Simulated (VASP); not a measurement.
**VASP on GaSn: levels and jobs varied**

Several runs on GaSn, each with its own level, job or cell. The steps: relaxation of the start cell, second relaxation, reference run, total energy, forces and stress (BLYP + D3(BJ) + SOC, cell strained), changed input, relaxing cell and atoms (BLYP + D3(BJ), cell compressed, through ASE), relaxing cell and atoms (SCAN + D4 + SOC, cell strained, through ASE), changed input and optical spectrum (SCAN + rVV10, atoms displaced), changed input. The cell is invented: other elements were put on sites of a known structure type. It may not be a known or stable phase. Left out of this account: 1 further run (self-consistent run: it ended without a result to show).

Method: PBE; plane waves and PAW (Ga_d, Sn_d), in the first sound run; inputs show where later runs differ, in VASP 6.6.1.

### 1. The structure

Before any relaxation, the start is as follows. Symmetry: Fm-3m, No. 225, cubic system. The conventional cell has a = 5.459 Å, b = 5.459 Å, c = 5.459 Å, α = 90.00°, β = 90.00°, γ = 90.00°. Nearest to Ga lie 6 Sn at 2.73 Å. Nearest to Sn lie 6 Ga at 2.73 Å. Farther neighbours are not listed.

Structure file:

```cif
data_structure
_symmetry_space_group_name_H-M 'P 1'
_symmetry_Int_Tables_number 1
_cell_length_a 3.8599
_cell_length_b 3.8599
_cell_length_c 3.8599
_cell_angle_alpha 60.000
_cell_angle_beta 60.000
_cell_angle_gamma 60.000
_cell_volume 40.66
loop_
_atom_site_label
_atom_site_type_symbol
_atom_site_fract_x
_atom_site_fract_y
_atom_site_fract_z
_atom_site_occupancy
Ga1 Ga 0.50000 0.50000 0.50000 1
Sn2 Sn 0.00000 0.00000 0.00000 1
```

### 2. Relaxation of the start cell

Properties are meant for the cell that this level of theory prefers, so cell and atoms are relaxed first (ISIF = 3) until forces and stress are small; EDIFFG sets the threshold. PBE, the usual starting point, adds the gradient of the density.

INCAR reads:

```
SYSTEM = GaSn
PREC = Accurate
ENCUT = 400
EDIFF = 1E-06
NELM = 100
ISMEAR = -1
SIGMA = 0.05
LREAL = .FALSE.
ALGO = Normal
GGA = PE
LORBIT = 11
LWAVE = .FALSE.
LCHARG = .FALSE.
IBRION = 2
NSW = 60
ISIF = 3
EDIFFG = -0.01
```

POSCAR reads:

```
GaSn
1.0
    0.0000000000      2.7293289900      2.7293289900
    2.7293289900      0.0000000000      2.7293289900
    2.7293289900      2.7293289900      0.0000000000
Ga Sn
1 1
Direct
    0.5000000000      0.5000000000      0.5000000000
    0.0000000000      0.0000000000      0.0000000000
```

KPOINTS reads:

```
Automatic mesh
0
Gamma
7 7 7
0 0 0
```

The projector-augmented-wave data sets are Ga_d and Sn_d (PBE family, release 64).

Run with:

```sh
> mpirun -np 1 vasp_std
```

Output:

```text
[banner, memory and clock lines left out]
running    1 mpi-ranks, on    1 nodes
 distrk:  each k-point on    1 cores,    1 groups
 distr:  one band on    1 cores,    1 groups

 POSCAR found type information on POSCAR GaSn
 POSCAR found :  2 types and       2 ions
 LDA part: xc-table for (Slater+PW92), standard interpolation
 POSCAR, INCAR and KPOINTS ok, starting setup
 FFT: planning ... GRIDC
 FFT: planning ... GRID_SOFT
 FFT: planning ... GRID
 WAVECAR not read
 entering main loop
       N       E                     dE             d eps       ncg     rms          rms(c)
DAV:   1     0.139585827076E+03    0.13959E+03   -0.12181E+04   688   0.235E+03
DAV:   2     0.411773281231E+01   -0.13547E+03   -0.13414E+03   704   0.381E+02
DAV:   3    -0.608922922242E+01   -0.10207E+02   -0.10083E+02   832   0.110E+02
DAV:   4    -0.629981269116E+01   -0.21058E+00   -0.21046E+00   747   0.169E+01
DAV:   5    -0.630810296932E+01   -0.82903E-02   -0.82898E-02  1039   0.296E+00    0.253E+00
DAV:   6    -0.627532256623E+01    0.32780E-01   -0.71685E-02   819   0.502E+00    0.139E+00
DAV:   7    -0.626827082687E+01    0.70517E-02   -0.25272E-02   906   0.257E+00    0.249E-01
DAV:   8    -0.626783864175E+01    0.43219E-03   -0.18647E-03   712   0.677E-01    0.400E-02
DAV:   9    -0.626786939673E+01   -0.30755E-04   -0.15618E-04   834   0.186E-01    0.210E-02
DAV:  10    -0.626786794167E+01    0.14551E-05   -0.11816E-05   780   0.334E-02    0.445E-03
DAV:  11    -0.626786700022E+01    0.94145E-06   -0.14322E-06   536   0.208E-02
   1 F= -.62678670E+01 E0= -.62617224E+01  d E =-.626787E+01
 curvature:   0.00 expect dE= 0.000E+00 dE for cont linesearch  0.000E+00
 trial: gam= 0.00000 g(F)=  0.963E-60 g(S)=  0.936E+00 ort = 0.000E+00 (trialstep = 0.100E+01)
 search vector abs. value=  0.936E+00
 bond charge predicted
       N       E                     dE             d eps       ncg     rms          rms(c)
DAV:   1    -0.230638953860E+02   -0.16796E+02   -0.40437E+02   683   0.477E+02    0.219E+01
DAV:   2    -0.106088146485E+02    0.12455E+02   -0.20172E+01   777   0.738E+01    0.108E+01
DAV:   3    -0.681141799151E+01    0.37974E+01   -0.12141E+01   821   0.532E+01    0.128E+00
DAV:   4    -0.659773924216E+01    0.21368E+00   -0.73167E-01   731   0.130E+01    0.886E-01
DAV:   5    -0.653948277579E+01    0.58256E-01   -0.38267E-02   943   0.201E+00    0.269E-01
DAV:   6    -0.653607281161E+01    0.34100E-02   -0.20080E-02   775   0.249E+00    0.140E-01
DAV:   7    -0.653470016883E+01    0.13726E-02   -0.73377E-03   705   0.138E+00    0.192E-02
DAV:   8    -0.653470219601E+01   -0.20272E-05   -0.29152E-04   811   0.280E-01    0.181E-02
DAV:   9    -0.653469653189E+01    0.56641E-05   -0.96391E-05   759   0.150E-01    0.645E-03
DAV:  10    -0.653469470584E+01    0.18260E-05   -0.81430E-06   777   0.440E-02    0.183E-03
DAV:  11    -0.653469458778E+01    0.11806E-06   -0.57897E-07   387   0.842E-03
   2 F= -.65346946E+01 E0= -.65299969E+01  d E =-.266828E+00
 trial-energy change:   -0.266828  1 .order   -0.342883   -0.935821    0.250056
 step:   0.7099(harm=  0.7891)  dis= 0.00000  next Energy=    -6.572823 (dE=-0.305E+00)
 bond charge predicted
       N       E                     dE             d eps       ncg     rms          rms(c)
DAV:   1    -0.807288962186E+01   -0.15382E+01   -0.24760E+01   690   0.804E+01    0.701E+00
DAV:   2    -0.684620929146E+01    0.12267E+01   -0.26658E+00   692   0.312E+01    0.297E+00
DAV:   3    -0.659394027228E+01    0.25227E+00   -0.47498E-01   854   0.110E+01    0.671E-01
DAV:   4    -0.657356561103E+01    0.20375E-01   -0.15114E-02   730   0.145E+00    0.281E-01
DAV:   5    -0.656904995882E+01    0.45157E-02   -0.38773E-03   736   0.844E-01    0.562E-02
DAV:   6    -0.656901527234E+01    0.34686E-04   -0.19342E-04   913   0.160E-01    0.161E-02
DAV:   7    -0.656900968008E+01    0.55923E-05   -0.14585E-05   772   0.424E-02    0.626E-03
DAV:   8    -0.656900993113E+01   -0.25105E-06   -0.19124E-06   565   0.131E-02
   3 F= -.65690099E+01 E0= -.65645178E+01  d E =-.301143E+00
 curvature:  -0.34 expect dE=-0.318E-05 dE for cont linesearch -0.318E-05
 trial: gam=-0.00316 g(F)=  0.772E-59 g(S)=  0.940E-05 ort = 0.297E-02 (trialstep = 0.942E+00)
 search vector abs. value=  0.194E-09
 reached required accuracy - stopping structural energy minimisation
```

It took 93 s on 1 MPI rank of AMD EPYC 7R43, shared host; peak memory 0.12 GiB.

The logs omit lines about the potential files and the build; timing stands in the text.

From OUTCAR (step 2):

```text
ion  position               nearest neighbor table
   1  0.500  0.500  0.500-   2 2.73   2 2.73   2 2.73   2 2.73   2 2.73   2 2.73
   2  0.000  0.000  0.000-   1 2.73   1 2.73   1 2.73   1 2.73   1 2.73   1 2.73

  LATTYP: Found a face centered cubic cell.
 ALAT       =     5.4586579800

 Subroutine GETGRP returns: Found 48 space group operations
 (whereof 48 operations were pure point group operations)

The static configuration has the point symmetry O_h .

 Found     20 irreducible k-points:

   k-points           NKPTS =     20   k-points in BZ     NKDIM =     20   number of bands    NBANDS=     17

   dimension x,y,z NGX =    28 NGY =   28 NGZ =   28
   dimension x,y,z NGXF=    56 NGYF=   56 NGZF=   56

   ENCUT  =  400.0 eV  29.40 Ry    5.42 a.u.   6.29  6.29  6.29*2*pi/ulx,y,z

   NELECT =      27.0000    total number of electrons

 k-points in reciprocal lattice and weights: Automatic mesh
   0.00000000  0.00000000  0.00000000       0.003
   0.14285714  0.00000000  0.00000000       0.023
   0.28571429  0.00000000  0.00000000       0.023
   0.42857143  0.00000000  0.00000000       0.023
   0.14285714  0.14285714  0.00000000       0.017
   0.28571429  0.14285714  0.00000000       0.070
   0.42857143  0.14285714  0.00000000       0.070
  -0.42857143  0.14285714  0.00000000       0.070
  -0.28571429  0.14285714  0.00000000       0.070
[...]
-0.42857143  0.42857143  0.14285714       0.070
  -0.28571429  0.42857143  0.14285714       0.070

 average (electrostatic) potential at core
       1 -64.1238       2-100.7303

 E-fermi :   6.2850

 k-point     1 :       0.0000    0.0000    0.0000
  band No.  band energies     occupation
    ...
      7      -8.5396      2.00000
      8      -8.5301      2.00000
      9      -8.5301      2.00000
     10      -8.5301      2.00000
     11      -4.4486      2.00000
     12       7.4958      0.00000
     13       7.4958      0.00000
     14       7.4958      0.00000
     15       7.5517      0.00000
     16      13.1122      0.00000
    ...

 k-point     2 :       0.1429    0.0000    0.0000
  band No.  band energies     occupation
    ...
      8      -8.5311      2.00000
      9      -8.5285      2.00000
     10      -8.5285      2.00000
     11      -4.1747      2.00000
     12       4.9366      2.00000
     13       7.4913      0.00000
     14       7.4913      0.00000
     15       9.2201      0.00000
     16      11.9404      0.00000
     17      11.9404      0.00000

 k-point     3 :       0.2857    0.0000    0.0000
  band No.  band energies     occupation
    ...
      8      -8.5334      2.00000
      9      -8.5242      2.00000
     10      -8.5242      2.00000
     11      -3.3555      2.00000
     12       2.2941      2.00000
     13       7.6001      0.00000
     14       7.6001      0.00000
     15       9.5140      0.00000
     16      10.2799      0.00000
     17      10.2799      0.00000

  Total        0.0113971      0.0113971      0.0113971     -0.0000000     -0.0000000     -0.0000000
  in kB        0.3753634      0.3753634      0.3753634     -0.0000000     -0.0000000     -0.0000000
  external PRESSURE =       0.3753634 kB  Pullay stress =       0.0000000 kB

  energy-cutoff  :      400.00
  volume of cell :       48.65
      direct lattice vectors                 reciprocal lattice vectors
     0.000000000  2.897396204  2.897396204    -0.172568736  0.172568736  0.172568736
     2.897396204 -0.000000000  2.897396204     0.172568736 -0.172568736  0.172568736
     2.897396204  2.897396204  0.000000000     0.172568736  0.172568736 -0.172568736

 POSITION                                       TOTAL-FORCE (eV/Angst)
 -----------------------------------------------------------------------------------
      2.89740      2.89740      2.89740         0.000000     -0.000000      0.000000
      0.00000      0.00000      0.00000        -0.000000      0.000000     -0.000000
 -----------------------------------------------------------------------------------
    total drift:                                0.000000      0.000000      0.000000

  FREE ENERGIE OF THE ION-ELECTRON SYSTEM (eV)
  ---------------------------------------------------
  free  energy   TOTEN  =        -6.5690099311 eV

  energy  without entropy=       -6.5600255855  energy(sigma->0) =       -6.56451776

 reached required accuracy - stopping structural energy minimisation

 total charge
# of ion       s       p       d       tot
------------------------------------------
    1        1.004   0.612   9.941  11.557
    2        1.237   0.999   9.973  12.209
--------------------------------------------------
tot          2.241   1.612  19.914  23.767

[... 3 further parts left out ...]
```

This run has no spin polarisation. Its electron count is odd, so without a moment it is a metal by construction. The k-mesh is coarse for a metal. After so large a change of volume the plane waves of the start cell no longer fit, so the final stress carries a basis-set error. The run keeps the 48 symmetry operations of its start, so it cannot find a distortion of lower symmetry.

Step by step:

```tsv
step	energy less that of the first step (eV)	largest force (eV/Å)	pressure (GPa)	volume (Å³)
1	0.0000	0.0000	14.17	40.66
2	-0.2668	0.0000	-2.95	52.19
3	-0.3011	0.0000	0.04	48.65
```

```tsv
conventional cell, symmetrised	before	after	change
a (Å)	5.459	5.795	+6.2 %
b (Å)	5.459	5.795	+6.2 %
c (Å)	5.459	5.795	+6.2 %
volume (Å³/atom)	20.33	24.32	+19.6 %
```

Final coordinates:

```
Ga Sn
1.0
     0.00000    2.89740    2.89740
     2.89740    0.00000    2.89740
     2.89740    2.89740    0.00000
Ga Sn
1 1
Direct
  0.50000 0.50000 0.50000
  0.00000 0.00000 0.00000
```

This step gave:

```yaml
electrons: 27
bands: 17
irreducible_k_points: 20
symmetry_operations: 48
free_energy_toten: -6.569 eV
energy_at_zero_smearing: -6.565 eV
fermi_energy: 6.285 eV
pressure: 0.03754 GPa
metallic: yes
scf_cycles_over_all_ionic_steps: 30
```

It ends with forces that vanish by symmetry and a pressure of 0.04 GPa.

### 3. Second relaxation

A relaxation keeps the plane waves of the cell it began with, so it is repeated from the new cell, on a basis made for it.

INCAR is that of step 2.

POSCAR reads:

```
GaSn
1.0
    0.0000000000      2.8973962044      2.8973962044
    2.8973962044      0.0000000000      2.8973962044
    2.8973962044      2.8973962044      0.0000000000
Ga Sn
1 1
Direct
    0.5000000000      0.5000000000      0.5000000000
    0.0000000000      0.0000000000      0.0000000000
```

KPOINTS is that of step 2.

Run with:

```sh
> mpirun -np 1 vasp_std
```

Output:

```text
[... set-up lines as in an earlier step ...]
 entering main loop
       N       E                     dE             d eps       ncg     rms          rms(c)
DAV:   1     0.139508191173E+03    0.13951E+03   -0.12173E+04   680   0.224E+03
DAV:   2     0.411360696450E+01   -0.13539E+03   -0.13408E+03   704   0.368E+02
DAV:   3    -0.635549746234E+01   -0.10469E+02   -0.10363E+02   834   0.110E+02
DAV:   4    -0.660109897295E+01   -0.24560E+00   -0.24551E+00   787   0.177E+01
DAV:   5    -0.661052395728E+01   -0.94250E-02   -0.94245E-02  1015   0.308E+00    0.186E+00
DAV:   6    -0.658843216767E+01    0.22092E-01   -0.58844E-02   833   0.409E+00    0.102E+00
DAV:   7    -0.658585844338E+01    0.25737E-02   -0.21648E-02   911   0.213E+00    0.207E-01
DAV:   8    -0.658583688693E+01    0.21556E-04   -0.16226E-03   729   0.593E-01    0.338E-02
DAV:   9    -0.658586754119E+01   -0.30654E-04   -0.12196E-04   885   0.155E-01    0.165E-02
DAV:  10    -0.658586982270E+01   -0.22815E-05   -0.10409E-05   724   0.287E-02    0.236E-03
DAV:  11    -0.658586895590E+01    0.86680E-06   -0.99460E-07   558   0.167E-02
   1 F= -.65858690E+01 E0= -.65813762E+01  d E =-.658587E+01
 curvature:   0.00 expect dE= 0.000E+00 dE for cont linesearch  0.000E+00
 trial: gam= 0.00000 g(F)=  0.790E-60 g(S)=  0.264E-03 ort = 0.000E+00 (trialstep = 0.100E+01)
 search vector abs. value=  0.264E-03
 bond charge predicted
       N       E                     dE             d eps       ncg     rms          rms(c)
DAV:   1    -0.659160902324E+01   -0.57392E-02   -0.10116E-01   691   0.565E+00    0.419E-01
DAV:   2    -0.658714399446E+01    0.44650E-02   -0.83334E-03   726   0.165E+00    0.188E-01
DAV:   3    -0.658609585616E+01    0.10481E-02   -0.23581E-03   855   0.806E-01    0.321E-02
DAV:   4    -0.658601947490E+01    0.76381E-04   -0.81561E-05   783   0.129E-01    0.155E-02
DAV:   5    -0.658600020546E+01    0.19269E-04   -0.10346E-05   797   0.422E-02    0.334E-03
DAV:   6    -0.658599931334E+01    0.89212E-06   -0.12899E-06   422   0.205E-02
   2 F= -.65859993E+01 E0= -.65814967E+01  d E =-.130357E-03
 trial-energy change:   -0.000130  1 .order   -0.000165   -0.000264   -0.000066
 step:   1.3307(harm=  1.3307)  dis= 0.00000  next Energy=    -6.586045 (dE=-0.176E-03)
 reached required accuracy - stopping structural energy minimisation
```

Elapsed: 52 s, on 1 MPI rank; peak memory 0.12 GiB.

Parts of OUTCAR (step 3):

```text
  LATTYP: Found a face centered cubic cell.
 ALAT       =     5.7947924088

The static configuration has the point symmetry O_h .

 Found     20 irreducible k-points:

   ENCUT  =  400.0 eV  29.40 Ry    5.42 a.u.   6.68  6.68  6.68*2*pi/ulx,y,z

   NELECT =      27.0000    total number of electrons

 E-fermi :   6.2420

 k-point     1 :       0.0000    0.0000    0.0000
  band No.  band energies     occupation
    ...
      7      -8.5894      2.00000
      8      -8.5799      2.00000
      9      -8.5799      2.00000
     10      -8.5799      2.00000
     11      -4.4634      2.00000
     12       7.4471      0.00000
     13       7.4471      0.00000
     14       7.4471      0.00000
     15       7.4647      0.00000
     16      13.0584      0.00000
    ...

 k-point     2 :       0.1429    0.0000    0.0000
  band No.  band energies     occupation
    ...
      8      -8.5806      2.00000
      9      -8.5783      2.00000
     10      -8.5783      2.00000
     11      -4.1906      2.00000
     12       4.8828      2.00000
     13       7.4428      0.00000
     14       7.4428      0.00000
     15       9.1456      0.00000
     16      11.8791      0.00000
     17      11.8791      0.00000

  Total        0.0150140      0.0150140      0.0150140      0.0000000      0.0000000      0.0000000
  in kB        0.4923314      0.4923314      0.4923314      0.0000000      0.0000000      0.0000000
  external PRESSURE =       0.4923314 kB  Pullay stress =       0.0000000 kB

  energy-cutoff  :      400.00
  volume of cell :       48.86
      direct lattice vectors                 reciprocal lattice vectors
     0.000000000  2.901618072  2.901618072    -0.172317647  0.172317647  0.172317647
     2.901618072  0.000000000  2.901618072     0.172317647 -0.172317647  0.172317647
     2.901618072  2.901618072 -0.000000000     0.172317647  0.172317647 -0.172317647

 POSITION                                       TOTAL-FORCE (eV/Angst)
 -----------------------------------------------------------------------------------
      2.90162      2.90162      2.90162         0.000000     -0.000000      0.000000
      2.90162      2.90162     -0.00000        -0.000000      0.000000     -0.000000
 -----------------------------------------------------------------------------------
    total drift:                                0.000000      0.000000      0.000000

  FREE ENERGIE OF THE ION-ELECTRON SYSTEM (eV)
  ---------------------------------------------------
  free  energy   TOTEN  =        -6.5859993133 eV

  energy  without entropy=       -6.5769941020  energy(sigma->0) =       -6.58149671

 total charge
# of ion       s       p       d       tot
------------------------------------------
    1        1.004   0.609   9.942  11.555
    2        1.237   0.996   9.973  12.206
--------------------------------------------------
tot          2.241   1.605  19.915  23.762

[... 5 parts as in an earlier step ...]

[... 6 further parts left out ...]
```

CONTCAR:

```
GaSn
   1.00000000000000
     0.0000000000000000    2.9016180720000646    2.9016180720000646
     2.9016180720000646    0.0000000000000000    2.9016180720000646
     2.9016180720000646    2.9016180720000646   -0.0000000000000000
  Ga              Sn
     1     1
Direct
     0.5000000000000000    0.5000000000000000    0.5000000000000000
     0.0000000000000000    0.0000000000000000    1.0000000000000000
```

Relaxation path:

```tsv
step	energy less that of the first step (eV)	largest force (eV/Å)	pressure (GPa)	volume (Å³)
1	0.0000	0.0000	0.20	48.65
2	-0.0001	0.0000	0.05	48.86
```

```tsv
conventional cell, symmetrised	before	after	change
a (Å)	5.795	5.803	+0.1 %
b (Å)	5.795	5.803	+0.1 %
c (Å)	5.795	5.803	+0.1 %
volume (Å³/atom)	24.32	24.43	+0.4 %
```

Final coordinates:

```cif
data_structure
_symmetry_space_group_name_H-M 'P 1'
_symmetry_Int_Tables_number 1
_cell_length_a 4.1035
_cell_length_b 4.1035
_cell_length_c 4.1035
_cell_angle_alpha 60.000
_cell_angle_beta 60.000
_cell_angle_gamma 60.000
_cell_volume 48.86
loop_
_atom_site_label
_atom_site_type_symbol
_atom_site_fract_x
_atom_site_fract_y
_atom_site_fract_z
_atom_site_occupancy
Ga1 Ga 0.50000 0.50000 0.50000 1
Sn2 Sn 0.00000 0.00000 0.00000 1
```

This step gave:

```yaml
free_energy_toten: -6.586 eV
energy_at_zero_smearing: -6.581 eV
fermi_energy: 6.242 eV
pressure: 0.04923 GPa
scf_cycles_over_all_ionic_steps: 17
```

It ends with forces that vanish by symmetry and a pressure of 0.05 GPa.

(Continued in part 2 of 3.)

[Lines on the potential files, build, host, timing and source positions are cut from VASP's logs without a mark.]

[Logs are printed without paths, hosts, clocks, repeated set-up lines and the standing remarks that a program may print on its own settings, such as how far it seeks lower states.]

[Hosts, paths, dates, database ids (printed as entryN), source tags and the programs' standing remarks are cut or masked in the printed files.]

[A measured line is paired with the nearest computed mode of its activity, which favours agreement.]

[In band tables of VASP the shares of atoms and orbitals are scaled to a sum of 1 inside the atoms' spheres.]
